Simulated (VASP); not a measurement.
Write the native input for VASP 6.6.1 that does the following.

```
Task                   : single point
Functional             : r2SCAN
Potentials or basis    : VASP PAW PBE potentials, release 64 (Si)
Cutoff                 : 520 eV
k mesh                 : 20 × 20 × 10
Occupations            : gaussian, width 0.05 eV
Spin                   : no spin polarisation
Dipole correction      : no
Further INCAR settings : ALGO = Normal; EDIFF = 1e-06; NBANDS = 11
```

The system is Si.

```xyz
2
Lattice="2.6421 0.0000 0.0000 -1.3210 2.2881 0.0000 0.0000 0.0000 4.5304" Properties=species:S:1:pos:R:3 pbc="T T T"
Si    0.0000    1.5254    1.1326
Si    1.3210    0.7627    3.3978
```

The input as run:

POSCAR

```
Si
1.0
    2.6420886856      0.0000000000      0.0000000000
   -1.3210443428      2.2881159208      0.0000000000
    0.0000000000      0.0000000000      4.5304476347
Si
2
Direct
    0.3333333333      0.6666666667      0.2500000000
    0.6666666667      0.3333333333      0.7500000000
```

INCAR.step1

```
PREC = Accurate
ENCUT = 520
ISMEAR = 0
SIGMA = 0.05
LREAL = F
LASPH = T
NELM = 100
NBANDS = 11
GGA = PE
ALGO = Normal
EDIFF = 1E-4
LWAVE = T
LCHARG = F
```

INCAR.step2

```
PREC = Accurate
ENCUT = 520
EDIFF = 1E-6
ISMEAR = 0
SIGMA = 0.05
LREAL = F
LASPH = T
NELM = 100
ALGO = Normal
ISIF = 2
LWAVE = F
LCHARG = T
METAGGA = R2SCAN
LMIXTAU = T
LELF = T
LVHAR = T
NBANDS = 11
ISTART = 1
```

KPOINTS

```
regular mesh
0
Gamma
  20 20 10
```

Potentials or basis: VASP PAW PBE potentials, release 64 (Si).

Launch:

```sh
$ cat potpaw_PBE.64/Si/POTCAR > POTCAR
$ cp INCAR.step1 INCAR
$ mpirun -np 1 vasp_std > vasp.out
$ cp INCAR.step2 INCAR
$ mpirun -np 1 vasp_std > vasp.out
```

It gave:

```json
{
  "Pressure": "0.1 GPa",
  "Band gap on the k mesh": "zero (band 4 reaches 21.07 eV, above the bottom of band 5 at 7.13 eV)"
}
```

Caveat: the PAW data sets were made with another functional, which shifts forces and pressure a little.

Wall time 3.6 min on 1 thread of AMD EPYC 7R43 64-Core Processor (Zen 3), with other jobs on the host, peak memory 0.15 GiB.
